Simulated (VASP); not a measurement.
# CsLiMoO4 (F-43m) in VASP: notebook

Runs on CsLiMoO4. Level: PBEsol. Tasks: relaxation of cell and atoms.

All numbers are computed with VASP 6.6.1; they aren't measurements. Logs are shortened: lines on timing, memory, paths and dates and some standing lists are left out, and cuts for length are marked.

**1. Starting point**

Symmetry: F-43m, No. 216, cubic system. Conventional cell: a = 8.392 Å, b = 8.392 Å, c = 8.392 Å, α = 90.00°, β = 90.00°, γ = 90.00°. Cs (site symmetry -43m) is surrounded by 12 O at 3.49 Å and 4 Li at 3.63 Å. Around Li (site symmetry -43m) lie 4 O at 1.87 Å. Mo (site symmetry -43m) has 4 O at 1.76 Å as nearest neighbours. O (site symmetry 3m) has 1 Mo at 1.76 Å and 1 Li at 1.87 Å as nearest neighbours.

The cell comes from a database or a generator and needn't be the stable form of this composition.

**2. Relaxation of cell and atoms, PBEsol**

Contents of INCAR:

```
SYSTEM = CsLiMoO4
PREC = Accurate
ENCUT = 600
EDIFF = 1E-6
ISMEAR = 0
SIGMA = 0.03
LREAL = .FALSE.
LASPH = .TRUE.
NELM = 80
ALGO = Normal
ISIF = 3
LWAVE = .FALSE.
LCHARG = .FALSE.
GGA = PS
IBRION = 2
NSW = 90
EDIFFG = -0.01
KPAR = 2
```

Contents of KPOINTS:

```
Automatic mesh
0
G
  6 6 6
  0 0 0
```

Contents of POSCAR:

```
CsLiMoO4
1.0
    0.0000000000      4.1960309700      4.1960309700
    4.1960309700      0.0000000000      4.1960309700
    4.1960309700      4.1960309700      0.0000000000
Cs Li Mo O
1 1 1 4
Direct
    0.7500000000      0.7500000000      0.7500000000
    0.5000000000      0.5000000000      0.5000000000
    0.2500000000      0.2500000000      0.2500000000
    0.8863674800      0.3712108400      0.3712108400
    0.3712108400      0.3712108400      0.8863674800
    0.3712108400      0.8863674800      0.3712108400
    0.3712108400      0.3712108400      0.3712108400
```

Potentials or basis: VASP PAW PBE potentials, release 64 (Cs_sv, Li_sv, Mo_sv, O).

Started as:

```console
$ cat potpaw_PBE.64/Cs_sv/POTCAR potpaw_PBE.64/Li_sv/POTCAR potpaw_PBE.64/Mo_sv/POTCAR potpaw_PBE.64/O/POTCAR > POTCAR
$ mpirun -np 2 vasp_std > vasp.out
```

OUTCAR:

```text
SYSTEM = CsLiMoO4
   PREC = Accurate
   ENCUT = 600
   EDIFF = 1E-6
   ISMEAR = 0
   LREAL = .FALSE.
   LASPH = .TRUE.
   NELM = 80
   ISIF = 3
   GGA = PS
   IBRION = 2
   NSW = 90
   EDIFFG = -0.01

 ion  position               nearest neighbor table
   1  0.750  0.750  0.750-
   2  0.500  0.500  0.500-   7 1.87   5 1.87   6 1.87   4 1.87
   3  0.250  0.250  0.250-   4 1.76   5 1.76   6 1.76   7 1.76
   4  0.886  0.371  0.371-   3 1.76   2 1.87
   5  0.371  0.371  0.886-   3 1.76   2 1.87
   6  0.371  0.886  0.371-   3 1.76   2 1.87
   7  0.371  0.371  0.371-   3 1.76   2 1.87

  LATTYP: Found a face centered cubic cell.
 ALAT       =     8.3920619400

  Lattice vectors:

 A1 = (   0.0000000000,   4.1960309700,   4.1960309700)
 A2 = (   4.1960309700,   0.0000000000,   4.1960309700)
 A3 = (   4.1960309700,   4.1960309700,   0.0000000000)

Analysis of symmetry for initial positions (statically):
=====================================================================
 Subroutine PRICEL returns:
 Original cell was already a primitive cell.

 Routine SETGRP: Setting up the symmetry group for a
 face centered cubic supercell.

 Subroutine GETGRP returns: Found 24 space group operations
 (whereof 24 operations were pure point group operations)
 out of a pool of 48 trial point group operations.

The static configuration has the point symmetry T_d .

Analysis of symmetry for dynamics (positions and initial velocities):
=====================================================================
 Subroutine PRICEL returns:
 Original cell was already a primitive cell.

 Routine SETGRP: Setting up the symmetry group for a
 face centered cubic supercell.

 Subroutine GETGRP returns: Found 24 space group operations
 (whereof 24 operations were pure point group operations)
 out of a pool of 48 trial point group operations.

The dynamic configuration has the point symmetry T_d .

 Subroutine INISYM returns: Found 24 space group operations
 (whereof 24 operations are pure point group operations),
 and found     1 'primitive' translations

----------------------------------------------------------------------------------------

                                     Primitive cell

  volume of cell :     147.7563

  direct lattice vectors                    reciprocal lattice vectors
     0.000000000  4.196030970  4.196030970    -0.119160226  0.119160226  0.119160226
     4.196030970  0.000000000  4.196030970     0.119160226 -0.119160226  0.119160226
     4.196030970  4.196030970  0.000000000     0.119160226  0.119160226 -0.119160226

  length of vectors
     5.934083906  5.934083906  5.934083906     0.206391566  0.206391566  0.206391566

  position of ions in fractional coordinates (direct lattice)
     0.750000000  0.750000000  0.750000000
     0.500000000  0.500000000  0.500000000
     0.250000000  0.250000000  0.250000000
     0.886367480  0.371210840  0.371210840
     0.371210840  0.371210840  0.886367480
     0.371210840  0.886367480  0.371210840
     0.371210840  0.371210840  0.371210840

  ion indices of the primitive-cell ions
   primitive index   ion index
                 1           1
                 2           2
                 3           3
                 4           4
                 5           5
                 6           6
                 7           7

----------------------------------------------------------------------------------------

 KPOINTS: Automatic mesh

Automatic generation of k-mesh.
 Grid dimensions read from file:
 generate k-points for:    6    6    6

 Generating k-lattice:

  Cartesian coordinates                     Fractional coordinates (reciprocal lattice)
    -0.019860038  0.019860038  0.019860038     0.166666667  0.000000000  0.000000000
     0.019860038 -0.019860038  0.019860038     0.000000000  0.166666667  0.000000000
     0.019860038  0.019860038 -0.019860038     0.000000000  0.000000000  0.166666667

  Length of vectors
     0.034398594  0.034398594  0.034398594

  Shift w.r.t. Gamma in fractional coordinates (k-lattice)
     0.000000000  0.000000000  0.000000000

 Subroutine IBZKPT returns following result:
 ===========================================

 Found     16 irreducible k-points:

 Following reciprocal coordinates:
            Coordinates               Weight
  0.000000  0.000000  0.000000      1.000000
  0.166667  0.000000  0.000000      8.000000
  0.333333  0.000000  0.000000      8.000000
  0.500000  0.000000  0.000000      4.000000
  0.166667  0.166667  0.000000      6.000000
  0.333333  0.166667  0.000000     24.000000
[... 8 lines left out ...]
 -0.333333  0.333333  0.166667     24.000000
 -0.333333  0.500000  0.166667     12.000000
   k-points           NKPTS =     16   k-points in BZ     NKDIM =     16   number of bands    NBANDS=     30
   number of dos      NEDOS =    301   number of ions     NIONS =      7
   total plane-waves  NPLWV = 110592
   dimension x,y,z NGX =    48 NGY =   48 NGZ =   48
   dimension x,y,z NGXF=    96 NGYF=   96 NGZF=   96
   ions per type =               1   1   1   4
   NGX,Y,Z   is equivalent  to a cutoff of  13.45, 13.45, 13.45 a.u.
   NGXF,Y,Z  is equivalent  to a cutoff of  26.89, 26.89, 26.89 a.u.
 SYSTEM =  CsLiMoO4
   PREC   = accura    normal or accurate (medium, high low for compatibility)
   ISTART =      0    job   : 0-new  1-cont  2-samecut
   ICHARG =      2    charge: 1-file 2-atom 10-const
   ISPIN  =      1    spin polarized calculation?
   LNONCOLLINEAR =      F non collinear calculations
   LSORBIT =      F    spin-orbit coupling
   LASPH  =      T    aspherical Exc in radial PAW
   ENCUT  =  600.0 eV  44.10 Ry    6.64 a.u.  11.85 11.85 11.85*2*pi/ulx,y,z
   NELM   =     80;   NELMIN=  2; NELMDL= -5     # of ELM steps
   EDIFF  = 0.1E-05   stopping-criterion for ELM
   LREAL  =      F    real-space projection
   EDIFFG = -.1E-01   stopping-criterion for IOM
   NSW    =     90    number of steps for IOM
   IBRION =      2    ionic relax: 0-MD 1-quasi-New 2-CG
   NFREE  =      1    steps in history (QN), initial steepest desc. (CG)
   ISIF   =      3    stress and relaxation
   ISYM   =      2    0-nonsym 1-usesym 2-fastsym
   POTIM  = 0.5000    time-step for ionic-motion
   TEBEG  =    0.0;   TEEND  =   0.0 temperature during run
   PSTRESS=    0.0 pullay stress
   NELECT =      50.0000    total number of electrons
   NUPDOWN=      -1.0000    fix difference up-down
   EMIN   =  10.00;   EMAX   =-10.00  energy-range for DOS
   EFERMI =   0.00;   METHOD = LEGACY
   ISMEAR =     0;   SIGMA  =   0.03  broadening in eV -4-tet -1-fermi 0-gaus
   EFERMI_NEDOS =   21; number of points for ismear=-14 and -15
   IALGO  =     38    algorithm
   IMIX   =      4    mixing-type and parameters
     AMIX     =   0.40;   BMIX     =  1.00
     AMIX_MAG =   1.60;   BMIX_MAG =  1.00
  volume/ion in A,a.u.               =      21.11       142.44
  Fermi-wavevector in a.u.,A,eV,Ry     =   1.140817  2.155832 17.707498  1.301464
  Thomas-Fermi vector in A             =   2.277519
   LORBIT       =      0    0 simple, 1 ext, 2 COOP (PROOUT), +10 PAW based schemes
   GGA     = PS    functional components
   LHFCALC =     F    Hartree Fock is set to
   AEXX    =    0.0000 exact exchange contribution
   IVDW    =     0    specifies the selected vdW correction
   LEPSILON=     F    determine dielectric tensor
   LRPA    =     F    only Hartree local field effects (RPA)
 conjugate gradient relaxation of ions
 non-spin polarized calculation
 Gauss-broadening in eV      SIGMA  =   0.03
  energy-cutoff  :      600.00
  volume of cell :      147.76
 maximum number of plane-waves:      4957
   NGX = 23   NGY = 23   NGZ = 23

--------------------------------------- Ionic step        1  -------------------------------------------

 number of electron      49.9999999 magnetization

 Free energy of the ion-electron system (eV)
  ---------------------------------------------------
  ext. energy  EPLUGINS =         0.00000000
  ---------------------------------------------------
  free energy    TOTEN  =       -50.80750337 eV

  energy without entropy =      -50.80750337  energy(sigma->0) =      -50.80750337

------------------------ aborting loop because EDIFF is reached ----------------------------------------

  FORCE on cell =-STRESS in cart. coord.  units (eV):
  Direction    XX          YY          ZZ          XY          YZ          ZX
  --------------------------------------------------------------------------------------
  -------------------------------------------------------------------------------------
  Total        0.4427462      0.4427462      0.4427462     -0.0000000     -0.0000000      0.0000000
  in kB        4.8008633      4.8008633      4.8008633     -0.0000000     -0.0000000      0.0000000
  external PRESSURE =       4.8008633 kB  Pullay stress =       0.0000000 kB
[... 108 lines left out ...]
  energy  without entropy=      -50.8087670406  energy(sigma->0) =      -50.80876704

--------------------------------------- Ionic step        4  -------------------------------------------

 number of electron      50.0000000 magnetization

 Free energy of the ion-electron system (eV)
  ---------------------------------------------------
  ext. energy  EPLUGINS =         0.00000000
  ---------------------------------------------------
  free energy    TOTEN  =       -50.80876676 eV

  energy without entropy =      -50.80876676  energy(sigma->0) =      -50.80876676

 E-fermi :  -0.6576     XC(G=0):  -7.9564

 val. band max:       -0.9825850538   @ k =   0.5000   0.0000   0.0000
 cond. band min:       3.4647205232   @ k =   0.5000   0.5000   0.0000
 fundamental gap:      4.4473055770
 Fermi energy:        -0.6575845889

 k-point     1 :       0.0000    0.0000    0.0000
  band No.  band energies     occupation
      1     -61.1000      2.00000
      2     -41.7642      2.00000
      3     -35.5066      2.00000
      4     -35.5066      2.00000
      5     -35.5066      2.00000
      6     -20.1355      2.00000
[... 551 lines left out ...]
  FREE ENERGIE OF THE ION-ELECTRON SYSTEM (eV)
  ---------------------------------------------------
  free  energy   TOTEN  =       -50.8087667559 eV

  energy  without entropy=      -50.8087667559  energy(sigma->0) =      -50.80876676

 reached required accuracy - stopping structural energy minimisation
```

Run time: 94 s. Hardware: 2 MPI ranks of Intel Xeon 6975P-C (Granite Rapids), shared host; peak memory 0.39 GiB.

What came out:

* Free energy: -50.8088 eV
* Relaxed volume: 21.16 Å³/atom
* Relaxed cell: a = 5.939 Å, b = 5.939 Å, c = 5.939 Å, α = 60.00°, β = 60.00°, γ = 60.00°
* Space group after relaxing (to 0.05 Å): F-43m (No. 216)
* Energy gained by relaxing: 0.2 meV/atom
* Ionic steps: 4
* Pressure after relaxing: 0.0 GPa
* Largest force after relaxing: 0.006 eV/Å
* Band gap on the k mesh: 4.45 eV, indirect (least direct gap 4.63 eV)

Forces in eV/Å, atoms in the order of the input:
```
Cs   0.000  0.000  0.000
Li   0.000  0.000  0.000
Mo   0.000  0.000  0.000
O   -0.003  0.003  0.003
O    0.003  0.003 -0.003
O    0.003 -0.003  0.003
O   -0.003 -0.003 -0.003
```

The path:
| step | energy change (eV) | largest force (eV/Å) | pressure (GPa) | volume (Å³) |
| --- | --- | --- | --- | --- |
| 1 | 0.0000 | 0.1673 | 0.48 | 147.76 |
| 2 | 0.0077 | 0.4655 | -1.11 | 149.11 |
| 3 | -0.0013 | 0.0100 | 0.03 | 148.12 |
| 4 | -0.0013 | 0.0060 | 0.02 | 148.12 |

Final structure:
```
Cs Li Mo O
1.0
     0.00000    4.19944    4.19944
     4.19944    0.00000    4.19944
     4.19944    4.19944    0.00000
Cs Li Mo O
1 1 1 4
Direct
  0.75000 0.75000 0.75000
  0.50000 0.50000 0.50000
  0.25000 0.25000 0.25000
  0.88592 0.37136 0.37136
  0.37136 0.37136 0.88592
  0.37136 0.88592 0.37136
  0.37136 0.37136 0.37136
```

Caveat: the cutoff is under 1.25 times the usual one of these potentials, so pressure, stress and relaxed cells hold a basis-set (Pulay) error; the PAW data sets were made with another functional, which shifts forces and pressure a little; spin-orbit coupling is left out, which moves the levels of the heavy elements.

**3. Relaxation of cell and atoms, PBEsol**

This run uses another cell than the first one, of 21.16 Å³/atom, 1.002 times its volume.

Edit INCAR of step 2 so:

```diff
@@ -3,3 +3,3 @@
 ENCUT = 600
-EDIFF = 1E-6
+EDIFF = 1E-7
 ISMEAR = 0
@@ -16,3 +16,3 @@
 NSW = 90
-EDIFFG = -0.01
+EDIFFG = -0.005
 KPAR = 2
```

KPOINTS is that of step 2.

Contents of POSCAR:

```
CsLiMoO4                                
1.0
   -0.0000000000      4.1994388880      4.1994388880
    4.1994388880     -0.0000000000      4.1994388880
    4.1994388880      4.1994388880      0.0000000000
  Cs              Li              Mo              O             
     1     1     1     4
Direct
     0.7500000000000000    0.7500000000000000    0.7500000000000000
     0.5000000000000000    0.5000000000000000    0.5000000000000000
     0.2500000000000000    0.2500000000000000    0.2500000000000000
     0.8859204241830917    0.3713598586056385    0.3713598586056385
     0.3713598586056385    0.3713598586056385    0.8859204241830917
     0.3713598586056385    0.8859204241830917    0.3713598586056385
     0.3713598586056385    0.3713598586056385    0.3713598586056385
```

Potentials or basis: VASP PAW PBE potentials, release 64 (Cs_sv, Li_sv, Mo_sv, O).

Started as:

```console
$ cat potpaw_PBE.64/Cs_sv/POTCAR potpaw_PBE.64/Li_sv/POTCAR potpaw_PBE.64/Mo_sv/POTCAR potpaw_PBE.64/O/POTCAR > POTCAR
$ mpirun -np 2 vasp_std > vasp.out
```

Run time: 2.5 min. Hardware: 2 MPI ranks of Intel Xeon 6975P-C (Granite Rapids), shared host; peak memory 0.38 GiB.

It converged, with:

| Property | Result |
| --- | --- |
| Free energy | -50.8093 eV |
| Relaxed volume | 21.19 Å³/atom |
| Relaxed cell | a = 5.942 Å, b = 5.942 Å, c = 5.942 Å, α = 60.00°, β = 60.00°, γ = 60.00° |
| Space group after relaxing (to 0.05 Å) | F-43m (No. 216) |
| Energy gained by relaxing | 0.0 meV/atom |
| Ionic steps | 7 |
| Pressure after relaxing | 0.0 GPa |
| Band gap on the k mesh | 4.45 eV, indirect (least direct gap 4.63 eV) |

Final structure:
```cif
data_structure
_symmetry_space_group_name_H-M 'P 1'
_symmetry_Int_Tables_number 1
_cell_length_a 5.9418
_cell_length_b 5.9418
_cell_length_c 5.9418
_cell_angle_alpha 60.000
_cell_angle_beta 60.000
_cell_angle_gamma 60.000
_cell_volume 148.33
loop_
_atom_site_label
_atom_site_type_symbol
_atom_site_fract_x
_atom_site_fract_y
_atom_site_fract_z
_atom_site_occupancy
Cs1 Cs 0.75000 0.75000 0.75000 1
Li1 Li 0.50000 0.50000 0.50000 1
Mo1 Mo 0.25000 0.25000 0.25000 1
O1 O 0.88608 0.37131 0.37131 1
O2 O 0.37131 0.37131 0.88608 1
O3 O 0.37131 0.88608 0.37131 1
O4 O 0.37131 0.37131 0.37131 1
```

Levels at points of the mesh, in eV from the valence-band top:
```
           k point  band 23  band 24  band 25  band 26  band 27  band 28
(0.00, 0.00, 0.00)     0.00     0.00     0.00     4.63     4.63     4.68
(0.50, 0.00, 0.00)    -0.48    -0.48     0.00     4.81     4.81     5.87
(0.50, 0.50, 0.00)    -0.48    -0.35    -0.35     4.45     5.06     6.05
```

Caveat: the cutoff is under 1.25 times the usual one of these potentials, so pressure, stress and relaxed cells hold a basis-set (Pulay) error; the PAW data sets were made with another functional, which shifts forces and pressure a little; spin-orbit coupling is left out, which moves the levels of the heavy elements.

(Continued in part 2 of 2.)
